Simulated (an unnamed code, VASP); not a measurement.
# VBrO in two plane-wave programs, part 2 of 2

Aim: how closely do two programs agree when they are given the same cell, functional and k mesh? The cell is taken from a series of runs on this material, whose earlier steps may have relaxed, scaled, displaced or heated it; both programs get it as it stands.

VASP 6.6.1 and the unnamed code.

So far: The starting structure; the unnamed code: single point, PBE0.

In doubt: where a d or f shell is part filled, a hybrid can land on a higher state (step 2), so the values of those runs are not to be relied on.

## 3. VASP: single point, PBE0

Level of this step: PBE0, spin-polarised from a ferromagnetic start; plane waves and PAW (Br, V_sv, O) (VASP).

The same cell, functional, mesh and smearing now go to VASP, with its own data sets.

Lines of VASP's logs that name or quote its potential files are left out.

The run reads the wave functions of an earlier VASP run, which isn't shown here.

Contents of INCAR:

```
SYSTEM = VBrO
PREC = Accurate
ENCUT = 520
EDIFF = 1E-06
NELM = 100
ISMEAR = -1
SIGMA = 0.02
LREAL = .FALSE.
ALGO = Normal
LHFCALC = .TRUE.
AEXX = 0.25
GGA = PE
LASPH = .TRUE.
NBANDS = 37
ISPIN = 2
MAGMOM = -0.01 -0.01 1.54 1.54 0.02 0.02
LMAXMIX = 4
PRECFOCK = Fast
LORBIT = 11
LWAVE = .FALSE.
LCHARG = .FALSE.
KPAR = 4
NCORE = 2
ISIF = 2
```

Contents of POSCAR:

```
VBrO
1.0
    3.3800000000      0.0000000000      0.0000000000
    0.0000000000      3.7750000000      0.0000000000
    0.0000000000      0.0000000000      8.4250000000
Br V O
2 2 2
Direct
    0.5000000000      0.0000000000      0.6733667268
    0.0000000000      0.5000000000      0.3266332732
    0.0000000000      0.0000000000      0.8939362018
    0.5000000000      0.5000000000      0.1060637982
    0.5000000000      0.0000000000      0.0405005000
    0.0000000000      0.5000000000      0.9594995000
```

Contents of KPOINTS:

```
Automatic mesh
0
Gamma
4 4 2
0 0 0
```

PAW data sets: Br, V_sv and O (PBE family, release 64).

Started as:

```bash
$ mpirun -np 8 vasp_std
```

Numbers of over 12 decimals in the logs are rounded to 6 here.

The program printed:

```text
[banner, memory and clock lines left out]
running    8 mpi-ranks, on    1 nodes
 distrk:  each k-point on    2 cores,    4 groups
 distr:  one band on    2 cores,    1 groups

 POSCAR found type information on POSCAR BrV O
 POSCAR found :  3 types and       6 ions
 LDA part: xc-table for (Slater+PW92), standard interpolation
 found WAVECAR, reading the header
 POSCAR, INCAR and KPOINTS ok, starting setup
 FFT: planning ... GRIDC
 FFT: planning ... GRID_SOFT
 FFT: planning ... GRID
 reading WAVECAR
 the WAVECAR file was read successfully
 initial charge from wavefunction
 entering main loop
       N       E                     dE             d eps       ncg     rms          rms(c)
DAV:   1    -0.562341624113E+02   -0.56234E+02   -0.22123E+00  2770   0.113E+01    0.442E+00
DAV:   2    -0.565772902290E+02   -0.34313E+00   -0.99388E-01  2926   0.733E+00    0.313E+00
DAV:   3    -0.572860801694E+02   -0.70879E+00   -0.18429E+00  2959   0.412E+00    0.242E+00
DAV:   4    -0.574237233903E+02   -0.13764E+00   -0.90084E-02  3181   0.210E+00    0.174E+00
DAV:   5    -0.574232851946E+02    0.43820E-03   -0.23886E-02  3264   0.103E+00    0.114E+00
DAV:   6    -0.574254103016E+02   -0.21251E-02   -0.10570E-02  3470   0.533E-01    0.713E-01
DAV:   7    -0.574272037268E+02   -0.17934E-02   -0.48247E-03  3276   0.319E-01    0.468E-01
DAV:   8    -0.574278424132E+02   -0.63869E-03   -0.19277E-03  3199   0.191E-01    0.319E-01
DAV:   9    -0.574279496307E+02   -0.10722E-03   -0.66575E-04  3144   0.123E-01    0.212E-01
DAV:  10    -0.574278941716E+02    0.55459E-04   -0.18898E-04  3072   0.787E-02    0.136E-01
DAV:  11    -0.574278376254E+02    0.56546E-04   -0.47700E-05  3143   0.486E-02    0.854E-02
DAV:  12    -0.574278066788E+02    0.30947E-04   -0.99081E-06  3115   0.288E-02    0.521E-02
DAV:  13    -0.574277950847E+02    0.11594E-04   -0.27304E-06  2454   0.176E-02    0.306E-02
DAV:  14    -0.574277921143E+02    0.29704E-05   -0.20181E-06  1889   0.115E-02    0.173E-02
DAV:  15    -0.574277920606E+02    0.53690E-07   -0.17691E-06  1642   0.782E-03
   1 F= -.57427792E+02 E0= -.57427792E+02  d E =-.289725E-11  mag=     4.0000
```

OUTCAR, selected parts (step 3):

```text
ion  position               nearest neighbor table
   1  0.500  0.000  0.673-   3 2.51   3 2.51
   2  0.000  0.500  0.327-   4 2.51   4 2.51
   3  0.000  0.000  0.894-   6 1.97   6 1.97   5 2.09   5 2.09   1 2.51   1 2.51
   4  0.500  0.500  0.106-   5 1.97   5 1.97   6 2.09   6 2.09   2 2.51   2 2.51
   5  0.500  0.000  0.041-   4 1.97   4 1.97   3 2.09   3 2.09
   6  0.000  0.500  0.959-   3 1.97   3 1.97   4 2.09   4 2.09

  LATTYP: Found a simple orthorhombic cell.
 ALAT       =     3.3800000000
 B/A-ratio  =     1.1168639053
 C/A-ratio  =     2.4926035503

 Subroutine GETGRP returns: Found  8 space group operations
 (whereof  4 operations were pure point group operations)

The static configuration has the point symmetry C_2v.
 The point group associated with its full space group is D_2h.

 Found     18 irreducible k-points:

   k-points           NKPTS =     18   k-points in BZ     NKDIM =     32   number of bands    NBANDS=     37

   dimension x,y,z NGX =    28 NGY =   28 NGZ =   64
   dimension x,y,z NGXF=    56 NGYF=   56 NGZF=  128

   ENCUT  =  520.0 eV  38.22 Ry    6.18 a.u.   6.28  7.02 15.66*2*pi/ulx,y,z

   NELECT =      52.0000    total number of electrons

 k-points in reciprocal lattice and weights: Automatic mesh
   0.00000000  0.00000000  0.00000000       0.031
   0.25000000  0.00000000  0.00000000       0.062
   0.50000000  0.00000000  0.00000000       0.031
   0.00000000  0.25000000  0.00000000       0.062
   0.25000000  0.25000000  0.00000000       0.125
   0.50000000  0.25000000  0.00000000       0.062
   0.00000000  0.50000000  0.00000000       0.031
   0.25000000  0.50000000  0.00000000       0.062
   0.50000000  0.50000000  0.00000000       0.031
[...]
0.25000000  0.50000000  0.50000000       0.062
   0.50000000  0.50000000  0.50000000       0.031

  exchange ACFDT corr.  =         0.00000000  see jH, gK, PRB 81, 115126

 average (electrostatic) potential at core
       1 -57.7202       2 -57.7202       3 -70.7199       4 -70.7199       5 -65.3431
       6 -65.3431

 E-fermi :   2.5468

 spin component 1
 k-point     1 :       0.0000    0.0000    0.0000
  band No.  band energies     occupation
    ...
     24       0.6275      1.00000
     25       0.6451      1.00000
     26       1.0309      1.00000
     27       1.0656      1.00000
     28       1.7044      1.00000
     29       6.4891      0.00000
     30       6.8084      0.00000
     31       7.1746      0.00000
     32       7.5590      0.00000
     33       7.6217      0.00000
    ...

 k-point     2 :       0.2500    0.0000    0.0000
  band No.  band energies     occupation
    ...
     24       0.3593      1.00000
     25       1.3001      1.00000
     26       1.4237      1.00000
     27       1.4954      1.00000
     28       2.0261      1.00000
     29       6.3141      0.00000
     30       6.5889      0.00000
     31       6.8924      0.00000
     32       6.9364      0.00000
     33       7.7198      0.00000
    ...

 k-point     3 :       0.5000    0.0000    0.0000
  band No.  band energies     occupation
    ...
     24       0.3615      1.00000
     25       1.5606      1.00000
     26       1.5606      1.00000
     27       2.0098      1.00000
     28       2.0098      1.00000
     29       6.1608      0.00000
     30       6.1608      0.00000
     31       7.2227      0.00000
     32       7.2227      0.00000
     33       7.3685      0.00000
    ...

 k-point     4 :       0.0000    0.2500    0.0000
  band No.  band energies     occupation
    ...
     24       0.5687      1.00000
     25       0.6572      1.00000
     26       1.4594      1.00000
     27       1.5466      1.00000
     28       1.5666      1.00000
     29       5.8020      0.00000
     30       6.0494      0.00000
     31       7.6427      0.00000
     32       7.6456      0.00000
     33       7.6703      0.00000
    ...

 k-point     5 :       0.2500    0.2500    0.0000
  band No.  band energies     occupation
    ...
     24       0.1323      1.00000
     25       1.3515      1.00000
     26       1.4391      1.00000
     27       1.4720      1.00000
     28       1.9256      1.00000
     29       5.5460      0.00000
     30       5.8379      0.00000
     31       6.9978      0.00000
     32       7.0131      0.00000
     33       8.1366      0.00000
    ...

 k-point     6 :       0.5000    0.2500    0.0000
  band No.  band energies     occupation
    ...
     24       0.0923      1.00000
     25       1.3774      1.00000
     26       1.3774      1.00000
     27       1.8268      1.00000
     28       1.8268      1.00000
     29       5.3966      0.00000
     30       5.3966      0.00000
     31       7.4009      0.00000
     32       7.4009      0.00000
     33       7.9331      0.00000
    ...

  Total        1.3907554      0.5454711      0.6476735      0.0000000      0.0000000      0.0000000
  in kB       20.7280170      8.1297800      9.6530189      0.0000000      0.0000000      0.0000000
  external PRESSURE =      12.8369386 kB  Pullay stress =       0.0000000 kB

  energy-cutoff  :      520.00
  volume of cell :      107.50
      direct lattice vectors                 reciprocal lattice vectors
     3.380000000  0.000000000  0.000000000     0.295857988  0.000000000  0.000000000
     0.000000000  3.775000000  0.000000000     0.000000000  0.264900662  0.000000000
     0.000000000  0.000000000  8.425000000     0.000000000  0.000000000  0.118694362

 POSITION                                       TOTAL-FORCE (eV/Angst)
 -----------------------------------------------------------------------------------
      1.69000      0.00000      5.67311         0.000000      0.000000      0.082637
      0.00000      1.88750      2.75189         0.000000      0.000000     -0.082637
      0.00000      0.00000      7.53141         0.000000      0.000000     -0.062669
      1.69000      1.88750      0.89359         0.000000      0.000000      0.062669
      1.69000      0.00000      0.34122         0.000000      0.000000     -0.056528
      0.00000      1.88750      8.08378         0.000000      0.000000      0.056528
 -----------------------------------------------------------------------------------
    total drift:                                0.000000     -0.000000     -0.000022

  FREE ENERGIE OF THE ION-ELECTRON SYSTEM (eV)
  ---------------------------------------------------
  free  energy   TOTEN  =       -57.4277920606 eV

  energy  without entropy=      -57.4277920606  energy(sigma->0) =      -57.42779206

 total charge
# of ion       s       p       d       tot
------------------------------------------
    1        1.608   3.321   0.020   4.949
    2        1.608   3.321   0.020   4.949
    3        2.216   6.212   2.863  11.291
    4        2.216   6.212   2.863  11.291
    5        1.561   3.554   0.000   5.115
    6        1.561   3.554   0.000   5.115
--------------------------------------------------
tot         10.770  26.175   5.766  42.710

 magnetization (x)
# of ion       s       p       d       tot
------------------------------------------
    1        0.000  -0.014   0.003  -0.010
    2        0.000  -0.014   0.003  -0.010
    3        0.018   0.015   1.843   1.876
    4        0.018   0.015   1.843   1.876
    5       -0.002   0.010   0.000   0.008
    6       -0.002   0.010   0.000   0.008
--------------------------------------------------
tot          0.032   0.022   3.692   3.747

[... 6 further parts left out ...]
```

The k-mesh is coarse for unscreened exact exchange, which converges slowly with it.

## 4. Side by side

Known differences besides the potentials themselves: exact exchange at q = 0 is treated differently, which shows on coarse meshes; VASP keeps PBE cores, the unnamed code makes them for the functional; the cutoff is 420 eV in the unnamed code and 520 eV in VASP; VASP takes a coarser grid for exact exchange (PRECFOCK = Fast); site moments are counted in spheres of each program's own size. Total energies have different zeros and are not compared.

Compared:

```csv
quantity,unnamed code,VASP,difference
gap on the k mesh (eV),3.217,3.212,+0.005
total moment (μB),4.00,4.00,0.00
moment on V4 (μB),1.54,1.88,-0.34
moment on V3 (μB),1.54,1.88,-0.34
```

A gap on the mesh is an upper bound, since the band edges may lie between its points.

## 5. Outcome

```json
{"difference in gap on the k mesh (single point, PBE0)": "0.0046 eV"}
```

What this shows: The difference in gap on the k mesh is 0.0046 eV (single point, PBE0), within the 0.08 eV picked in this series as the mark of a large difference. Such differences can come from data sets, numerical settings and the points named under the comparisons, not from the functional's error against experiment.

[Lines on the potential files, build, host, timing and source positions are cut from VASP's logs without a mark.]

[Logs are printed without paths, hosts, clocks, repeated set-up lines and the standing remarks that a program may print on its own settings, such as how far it seeks lower states.]

[Hosts, paths, dates, database ids (printed as entryN), source tags and the programs' standing remarks are cut or masked in the printed files.]

[VASP runs that did not converge can be left out without a line of their own.]
